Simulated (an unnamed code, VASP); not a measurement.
# Cross-check of I2O5 (P2_1/c) between VASP and the unnamed code, part 2 of 3

One calculation is typed for both programs; each brings its own data sets. How far apart do they land? Of the first pair: The structure shown is the start of the unnamed-code relaxation below; VASP solves that cell, so the two are compared at the walk's first step.

VASP 6.6.1 and the unnamed code.

So far: Starting point; the unnamed code: relaxation, PBEsol.

## Step 3: VASP: single point, PBEsol, start cell, pair 1

Level of this step: PBEsol; plane waves and PAW (I, O) (VASP).

The same cell, functional, mesh and smearing now go to VASP, with its own data sets.

Lines of VASP's logs that name or quote its potential files are left out.

Input file INCAR:

```
SYSTEM = I2O5
PREC = Accurate
ENCUT = 520
EDIFF = 1E-06
NELM = 120
ISMEAR = -1
SIGMA = 0.01
LREAL = .FALSE.
ALGO = Normal
GGA = PS
NBANDS = 108
LORBIT = 11
LWAVE = .FALSE.
LCHARG = .FALSE.
ISIF = 2
LASPH = .TRUE.
GGA_COMPAT = .FALSE.
EFERMI = MIDGAP
KPAR = 4
```

Input file POSCAR:

```
I2O5
1.0
   10.9561230000      0.0000000000      0.0000000000
    0.0000000000      5.0292530000      0.0000000000
   -2.4307220000      0.0000000000      7.7985120000
I O
8 20
Direct
    0.3738832830      0.8262439273      0.6573164214
    0.6261167170      0.3262439273      0.8426835786
    0.6261167170      0.1737560727      0.3426835786
    0.3738832830      0.6737560727      0.1573164214
    0.1259508364      0.3768749057      0.7158275835
    0.8740491636      0.8768749057      0.7841724165
    0.8740491636      0.6231250943      0.2841724165
    0.1259508364      0.1231250943      0.2158275835
    0.2498037648      0.5332447483      0.6229172950
    0.7501962352      0.0332447483      0.8770827050
    0.7501962352      0.4667552517      0.3770827050
    0.2498037648      0.9667552517      0.1229172950
    0.3095724098      0.0110599924      0.7976853790
    0.6904275902      0.5110599924      0.7023146210
    0.6904275902      0.9889400076      0.2023146210
    0.3095724098      0.4889400076      0.2976853790
    0.0136603062      0.8471853573      0.1550925997
    0.9863396938      0.3471853573      0.3449074003
    0.9863396938      0.1528146427      0.8449074003
    0.0136603062      0.6528146427      0.6550925997
    0.1955187025      0.0380945242      0.4360124085
    0.8044812975      0.5380945242      0.0639875915
    0.8044812975      0.9619054758      0.5639875915
    0.1955187025      0.4619054758      0.9360124085
    0.4910084251      0.8509534120      0.3354566871
    0.5089915749      0.3509534120      0.1645433129
    0.5089915749      0.1490465880      0.6645433129
    0.4910084251      0.6490465880      0.8354566871
```

Input file KPOINTS:

```
Automatic mesh
0
Gamma
3 5 4
0 0 0
```

PAW data sets: I and O (PBE family, release 64).

Run with:

```sh
> mpirun -np 4 vasp_std
```

Numbers of over 12 decimals in the logs are rounded to 6 here.

The log of the run:

```text
[banner, memory and clock lines left out]
running    4 mpi-ranks, on    1 nodes
 distrk:  each k-point on    1 cores,    4 groups
 distr:  one band on    1 cores,    1 groups

 POSCAR found type information on POSCAR I O
 POSCAR found :  2 types and      28 ions
|                                                                             |
|               ----> ADVICE to this user running VASP <----                  |
|                                                                             |
|     You have a (more or less) 'large supercell' and for larger cells it     |
|     might be more efficient to use real-space projection operators.         |
|     Therefore, try LREAL= Auto in the INCAR file.                           |
|     Mind: For very accurate calculation, you might also keep the            |
|     reciprocal projection scheme (i.e. LREAL=.FALSE.).                      |
|                                                                             |

|                                                                             |
|               ----> ADVICE to this user running VASP <----                  |
|                                                                             |
|     You enforced a specific xc type in the INCAR file but a different       |
|     [... a line on the potential file left out ...]
|     I HOPE YOU KNOW WHAT YOU ARE DOING!                                     |
|                                                                             |

 LDA part: xc-table for (Slater+PW92), standard interpolation
 POSCAR, INCAR and KPOINTS ok, starting setup
 FFT: planning ... GRIDC
 FFT: planning ... GRID_SOFT
 FFT: planning ... GRID
 WAVECAR not read
 entering main loop
       N       E                     dE             d eps       ncg     rms          rms(c)
DAV:   1     0.126313691903E+04    0.12631E+04   -0.89659E+04  4544   0.150E+03
DAV:   2    -0.523006283587E+02   -0.13154E+04   -0.12680E+04  5728   0.324E+02
DAV:   3    -0.162897671927E+03   -0.11060E+03   -0.10896E+03  5192   0.995E+01
DAV:   4    -0.165961860734E+03   -0.30642E+01   -0.30448E+01  5856   0.159E+01
DAV:   5    -0.166033191733E+03   -0.71331E-01   -0.71195E-01  5552   0.250E+00    0.951E+01
DAV:   6    -0.127909904248E+03    0.38123E+02   -0.15752E+02  4736   0.406E+01    0.410E+01
DAV:   7    -0.127644171685E+03    0.26573E+00   -0.19109E+01  5208   0.129E+01    0.418E+01
DAV:   8    -0.127529403572E+03    0.11477E+00   -0.78221E-01  5728   0.291E+00    0.332E+01
DAV:   9    -0.127547076928E+03   -0.17673E-01   -0.78846E-01  6224   0.390E+00    0.524E+00
DAV:  10    -0.127447496950E+03    0.99580E-01   -0.21894E-01  6232   0.219E+00    0.632E+00
DAV:  11    -0.127440186616E+03    0.73103E-02   -0.67383E-02  5152   0.869E-01    0.195E+00
DAV:  12    -0.127439440081E+03    0.74654E-03   -0.50480E-03  5704   0.304E-01    0.152E+00
DAV:  13    -0.127438559859E+03    0.88022E-03   -0.27049E-03  5104   0.159E-01    0.518E-01
DAV:  14    -0.127438298304E+03    0.26155E-03   -0.85365E-04  5464   0.109E-01    0.539E-01
DAV:  15    -0.127438295189E+03    0.31148E-05   -0.89639E-05  5440   0.315E-02    0.237E-01
DAV:  16    -0.127438272268E+03    0.22921E-04   -0.88995E-05  5344   0.369E-02    0.593E-02
DAV:  17    -0.127438268564E+03    0.37036E-05   -0.30996E-05  6016   0.202E-02    0.329E-02
DAV:  18    -0.127438268547E+03    0.16629E-07   -0.17382E-06  3264   0.468E-03
   1 F= -.12743827E+03 E0= -.12743827E+03  d E =0.000000E+00
```

OUTCAR, selected parts (step 3):

```text
ion  position               nearest neighbor table
   1  0.374  0.826  0.657-  13 1.78  28 1.86   9 1.97  27 2.19  21 2.47
   2  0.626  0.326  0.843-  14 1.78  27 1.86  10 1.97  28 2.19  22 2.47
   3  0.626  0.174  0.343-  15 1.78  26 1.86  11 1.97  25 2.19  23 2.47
   4  0.374  0.674  0.157-  16 1.78  25 1.86  12 1.97  26 2.19  24 2.47
   5  0.126  0.377  0.716-  24 1.78  20 1.82   9 1.91  19 2.38  13 2.66
   6  0.874  0.877  0.784-  23 1.78  19 1.82  10 1.91  20 2.38  14 2.66
   7  0.874  0.623  0.284-  22 1.78  18 1.82  11 1.91  17 2.38  15 2.66
   8  0.126  0.123  0.216-  21 1.78  17 1.82  12 1.91  18 2.38  16 2.66
   9  0.250  0.533  0.623-   5 1.91   1 1.97
  10  0.750  0.033  0.877-   6 1.91   2 1.97
  11  0.750  0.467  0.377-   7 1.91   3 1.97
  12  0.250  0.967  0.123-   8 1.91   4 1.97
  13  0.310  0.011  0.798-   1 1.78   5 2.66
  14  0.690  0.511  0.702-   2 1.78   6 2.66
  15  0.690  0.989  0.202-   3 1.78   7 2.66
  16  0.310  0.489  0.298-   4 1.78   8 2.66
  17  0.014  0.847  0.155-   8 1.82   7 2.38
  18  0.986  0.347  0.345-   7 1.82   8 2.38
  19  0.986  0.153  0.845-   6 1.82   5 2.38
  20  0.014  0.653  0.655-   5 1.82   6 2.38
  21  0.196  0.038  0.436-   8 1.78   1 2.47
  22  0.804  0.538  0.064-   7 1.78   2 2.47
  23  0.804  0.962  0.564-   6 1.78   3 2.47
  24  0.196  0.462  0.936-   5 1.78   4 2.47
  25  0.491  0.851  0.335-   4 1.86   3 2.19
  26  0.509  0.351  0.165-   3 1.86   4 2.19
  27  0.509  0.149  0.665-   2 1.86   1 2.19
  28  0.491  0.649  0.835-   1 1.86   2 2.19

  LATTYP: Found a simple monoclinic cell.
 ALAT       =     8.1685493728
 B/A-ratio  =     0.6156849608
 C/A-ratio  =     1.3412568744
 COS(beta)  =    -0.2975708279

 Subroutine GETGRP returns: Found  4 space group operations
 (whereof  2 operations were pure point group operations)

The static configuration has the point symmetry S_2 .
 The point group associated with its full space group is C_2h.

 Found     21 irreducible k-points:

   k-points           NKPTS =     21   k-points in BZ     NKDIM =     21   number of bands    NBANDS=    108

   dimension x,y,z NGX =    84 NGY =   40 NGZ =   64
   dimension x,y,z NGXF=   168 NGYF=   80 NGZF=  128

   ENCUT  =  520.0 eV  38.22 Ry    6.18 a.u.  20.37  9.35 15.19*2*pi/ulx,y,z

   NELECT =     176.0000    total number of electrons

 k-points in reciprocal lattice and weights: Automatic mesh
   0.00000000  0.00000000  0.00000000       0.017
   0.33333333  0.00000000  0.00000000       0.033
   0.00000000  0.20000000  0.00000000       0.033
   0.33333333  0.20000000  0.00000000       0.067
   0.00000000  0.40000000  0.00000000       0.033
   0.33333333  0.40000000  0.00000000       0.067
   0.00000000  0.00000000  0.25000000       0.033
   0.33333333  0.00000000  0.25000000       0.033
  -0.33333333  0.00000000  0.25000000       0.033
[...]
0.00000000  0.40000000  0.50000000       0.033
   0.33333333  0.40000000  0.50000000       0.067

 average (electrostatic) potential at core
       1 -94.7802       2 -94.7802       3 -94.7802       4 -94.7802       5 -94.6766
       6 -94.6766       7 -94.6766       8 -94.6766       9 -71.2148      10 -71.2148
      11 -71.2148      12 -71.2148      13 -70.6548      14 -70.6548      15 -70.6548
      16 -70.6548      17 -70.7811      18 -70.7811      19 -70.7811      20 -70.7811
      21 -70.6616      22 -70.6616      23 -70.6616      24 -70.6616      25 -71.0684
      26 -71.0684      27 -71.0684      28 -71.0684

 E-fermi :   4.4028

 k-point     1 :       0.0000    0.0000    0.0000
  band No.  band energies     occupation
    ...
     84       2.7276      2.00000
     85       2.8429      2.00000
     86       2.8433      2.00000
     87       2.8842      2.00000
     88       2.9994      2.00000
     89       5.9584      0.00000
     90       6.2811      0.00000
     91       6.5900      0.00000
     92       6.7502      0.00000
     93       6.8692      0.00000
    ...

 k-point     2 :       0.3333    0.0000    0.0000
  band No.  band energies     occupation
    ...
     84       2.7674      2.00000
     85       2.8495      2.00000
     86       2.8687      2.00000
     87       2.8934      2.00000
     88       2.9664      2.00000
     89       6.0764      0.00000
     90       6.1035      0.00000
     91       6.4994      0.00000
     92       6.6657      0.00000
     93       6.8192      0.00000
    ...

 k-point     3 :       0.0000    0.2000    0.0000
  band No.  band energies     occupation
    ...
     84       2.6627      2.00000
     85       2.6815      2.00000
     86       2.7864      2.00000
     87       2.7971      2.00000
     88       2.9913      2.00000
     89       6.0077      0.00000
     90       6.1686      0.00000
     91       6.3778      0.00000
     92       6.7697      0.00000
     93       6.9038      0.00000
    ...

  Total        4.6132608      5.2813587      5.7405485      0.0000000      0.0000000     -0.0945659
  in kB       17.2007136     19.6917413     21.4038473      0.0000000      0.0000000     -0.3525924
  external PRESSURE =      19.4321007 kB  Pullay stress =       0.0000000 kB

  energy-cutoff  :      520.00
  volume of cell :      429.71
      direct lattice vectors                 reciprocal lattice vectors
    10.956123000  0.000000000  0.000000000     0.091273163  0.000000000  0.028448977
     0.000000000  5.029253000  0.000000000     0.000000000  0.198836686  0.000000000
    -2.430722000  0.000000000  7.798512000     0.000000000  0.000000000  0.128229590

 POSITION                                       TOTAL-FORCE (eV/Angst)
 -----------------------------------------------------------------------------------
      2.49856      4.15539      5.12609         0.140126      0.155551     -0.598587
      4.81148      1.64076      6.57168        -0.140126      0.155551      0.598587
      6.02684      0.87386      2.67242        -0.140126     -0.155551      0.598587
      3.71392      3.38849      1.22683         0.140126     -0.155551     -0.598587
     -0.36004      1.89540      5.58239        -0.020737     -0.643183     -0.231136
      7.67008      4.41003      6.11538         0.020737     -0.643183      0.231136
      8.88545      3.13385      2.21612         0.020737      0.643183      0.231136
      0.85532      0.61923      1.68313        -0.020737      0.643183     -0.231136
      1.22274      2.68182      4.85783         0.158357     -0.055635     -0.219988
      6.08730      0.16720      6.83994        -0.158357     -0.055635      0.219988
      7.30266      2.34743      2.94068        -0.158357      0.055635      0.219988
      2.43810      4.86206      0.95857         0.158357      0.055635     -0.219988
      1.45276      0.05562      6.22076        -0.345148      0.302992      0.309329
      5.85728      2.57025      5.47701         0.345148      0.302992     -0.309329
      7.07264      4.97363      1.57775         0.345148     -0.302992     -0.309329
      2.66812      2.45900      2.32150        -0.345148     -0.302992      0.309329
     -0.22732      4.26071      1.20949        -0.375706     -0.384787     -0.136071
      9.96808      1.74608      2.68976         0.375706     -0.384787      0.136071
      8.75272      0.76854      6.58902         0.375706      0.384787      0.136071
     -1.44268      3.28317      5.10875        -0.375706      0.384787     -0.136071
      1.08230      0.19159      3.40025         0.090745     -0.117158      0.600191
      8.65846      2.70621      0.49901        -0.090745     -0.117158     -0.600191
      7.44310      4.83767      4.39826        -0.090745      0.117158     -0.600191
     -0.13306      2.32304      7.29950         0.090745      0.117158      0.600191
      4.56415      4.27966      2.61606         0.158211      0.199847      0.333182
      5.17662      1.76503      1.28319        -0.158211      0.199847     -0.333182
      3.96125      0.74959      5.18245        -0.158211     -0.199847     -0.333182
      3.34879      3.26422      6.51532         0.158211     -0.199847      0.333182
 -----------------------------------------------------------------------------------
    total drift:                               -0.000000     -0.000000      0.000000

  FREE ENERGIE OF THE ION-ELECTRON SYSTEM (eV)
  ---------------------------------------------------
  free  energy   TOTEN  =      -127.4382685475 eV

  energy  without entropy=     -127.4382685475  energy(sigma->0) =     -127.43826855

 total charge
# of ion       s       p       d       tot
------------------------------------------
    1        1.583   2.101   0.427   4.111
    2        1.583   2.101   0.427   4.111
    3        1.583   2.101   0.427   4.111
    4        1.583   2.101   0.427   4.111
    5        1.574   2.132   0.433   4.139
    6        1.574   2.132   0.433   4.139
    7        1.574   2.132   0.433   4.139
    8        1.574   2.132   0.433   4.139
    9        1.586   3.455   0.000   5.041
   10        1.586   3.455   0.000   5.041
   11        1.586   3.455   0.000   5.041
   12        1.586   3.455   0.000   5.041
   13        1.597   3.396   0.000   4.993
   14        1.597   3.396   0.000   4.993
   15        1.597   3.396   0.000   4.993
   16        1.597   3.396   0.000   4.993
   17        1.590   3.410   0.000   5.000
   18        1.590   3.410   0.000   5.000
   19        1.590   3.410   0.000   5.000
   20        1.590   3.410   0.000   5.000
   21        1.590   3.422   0.000   5.012
   22        1.590   3.422   0.000   5.012
   23        1.590   3.422   0.000   5.012
   24        1.590   3.422   0.000   5.012
   25        1.589   3.417   0.000   5.007
   26        1.589   3.417   0.000   5.007
   27        1.589   3.417   0.000   5.007
   28        1.589   3.417   0.000   5.007
--------------------------------------------------
tot         44.438  85.338   3.438 133.213

[... 3 further parts left out ...]
```

The run ends at a pressure of 1.94 GPa, with forces up to 0.68 eV/Å.

## Step 4: Side by side

Known differences besides the potentials themselves: the data sets hold 256 valence electrons in the unnamed code (on its PAW soft_1 files) and 176 in VASP; the cutoff is 420 eV in the unnamed code and 520 eV in VASP; the unnamed code makes its cores anew for this functional, VASP keeps those of its PBE data sets. Total energies have different zeros and are not compared.

Forces on 8 of the 28 atoms, those with the largest forces and the largest differences (eV/Å; atoms numbered as in POSCAR):

| atom | unnamed code x, y, z | VASP x, y, z |
| --- | --- | --- |
| I1 | 0.111, 0.169, -0.471 | 0.140, 0.156, -0.599 |
| I2 | -0.111, 0.169, 0.471 | -0.140, 0.156, 0.599 |
| I3 | -0.111, -0.169, 0.471 | -0.140, -0.156, 0.599 |
| I4 | 0.111, -0.169, -0.471 | 0.140, -0.156, -0.599 |
| I5 | -0.038, -0.541, -0.179 | -0.021, -0.643, -0.231 |
| I6 | 0.038, -0.541, 0.179 | 0.021, -0.643, 0.231 |
| I7 | 0.038, 0.541, 0.179 | 0.021, 0.643, 0.231 |
| I8 | -0.038, 0.541, -0.179 | -0.021, 0.643, -0.231 |

The forces differ by 51 meV/Å r.m.s., which is 15.9 % of the r.m.s. force of 0.318 eV/Å (both taken over all components).

## Step 5: unnamed code: relaxation, PBEsol

This run makes the geometry at which the two programs are then compared. The cell compared in this pair holds 422.55 Å³, against 429.71 Å³ for the pair before.

The structure compared here is the end of the unnamed-code relaxation.

This is the run of step 2 again, met here at its other cell.

(Part 2 of 3 ends here.)

[Lines on the potential files, build, host, timing and source positions are cut from VASP's logs without a mark.]

[Logs are printed without paths, hosts, clocks, repeated set-up lines and the standing remarks that a program may print on its own settings, such as how far it seeks lower states.]

[Hosts, paths, dates, database ids (printed as entryN), source tags and the programs' standing remarks are cut or masked in the printed files.]

[VASP runs that did not converge can be left out without a line of their own.]
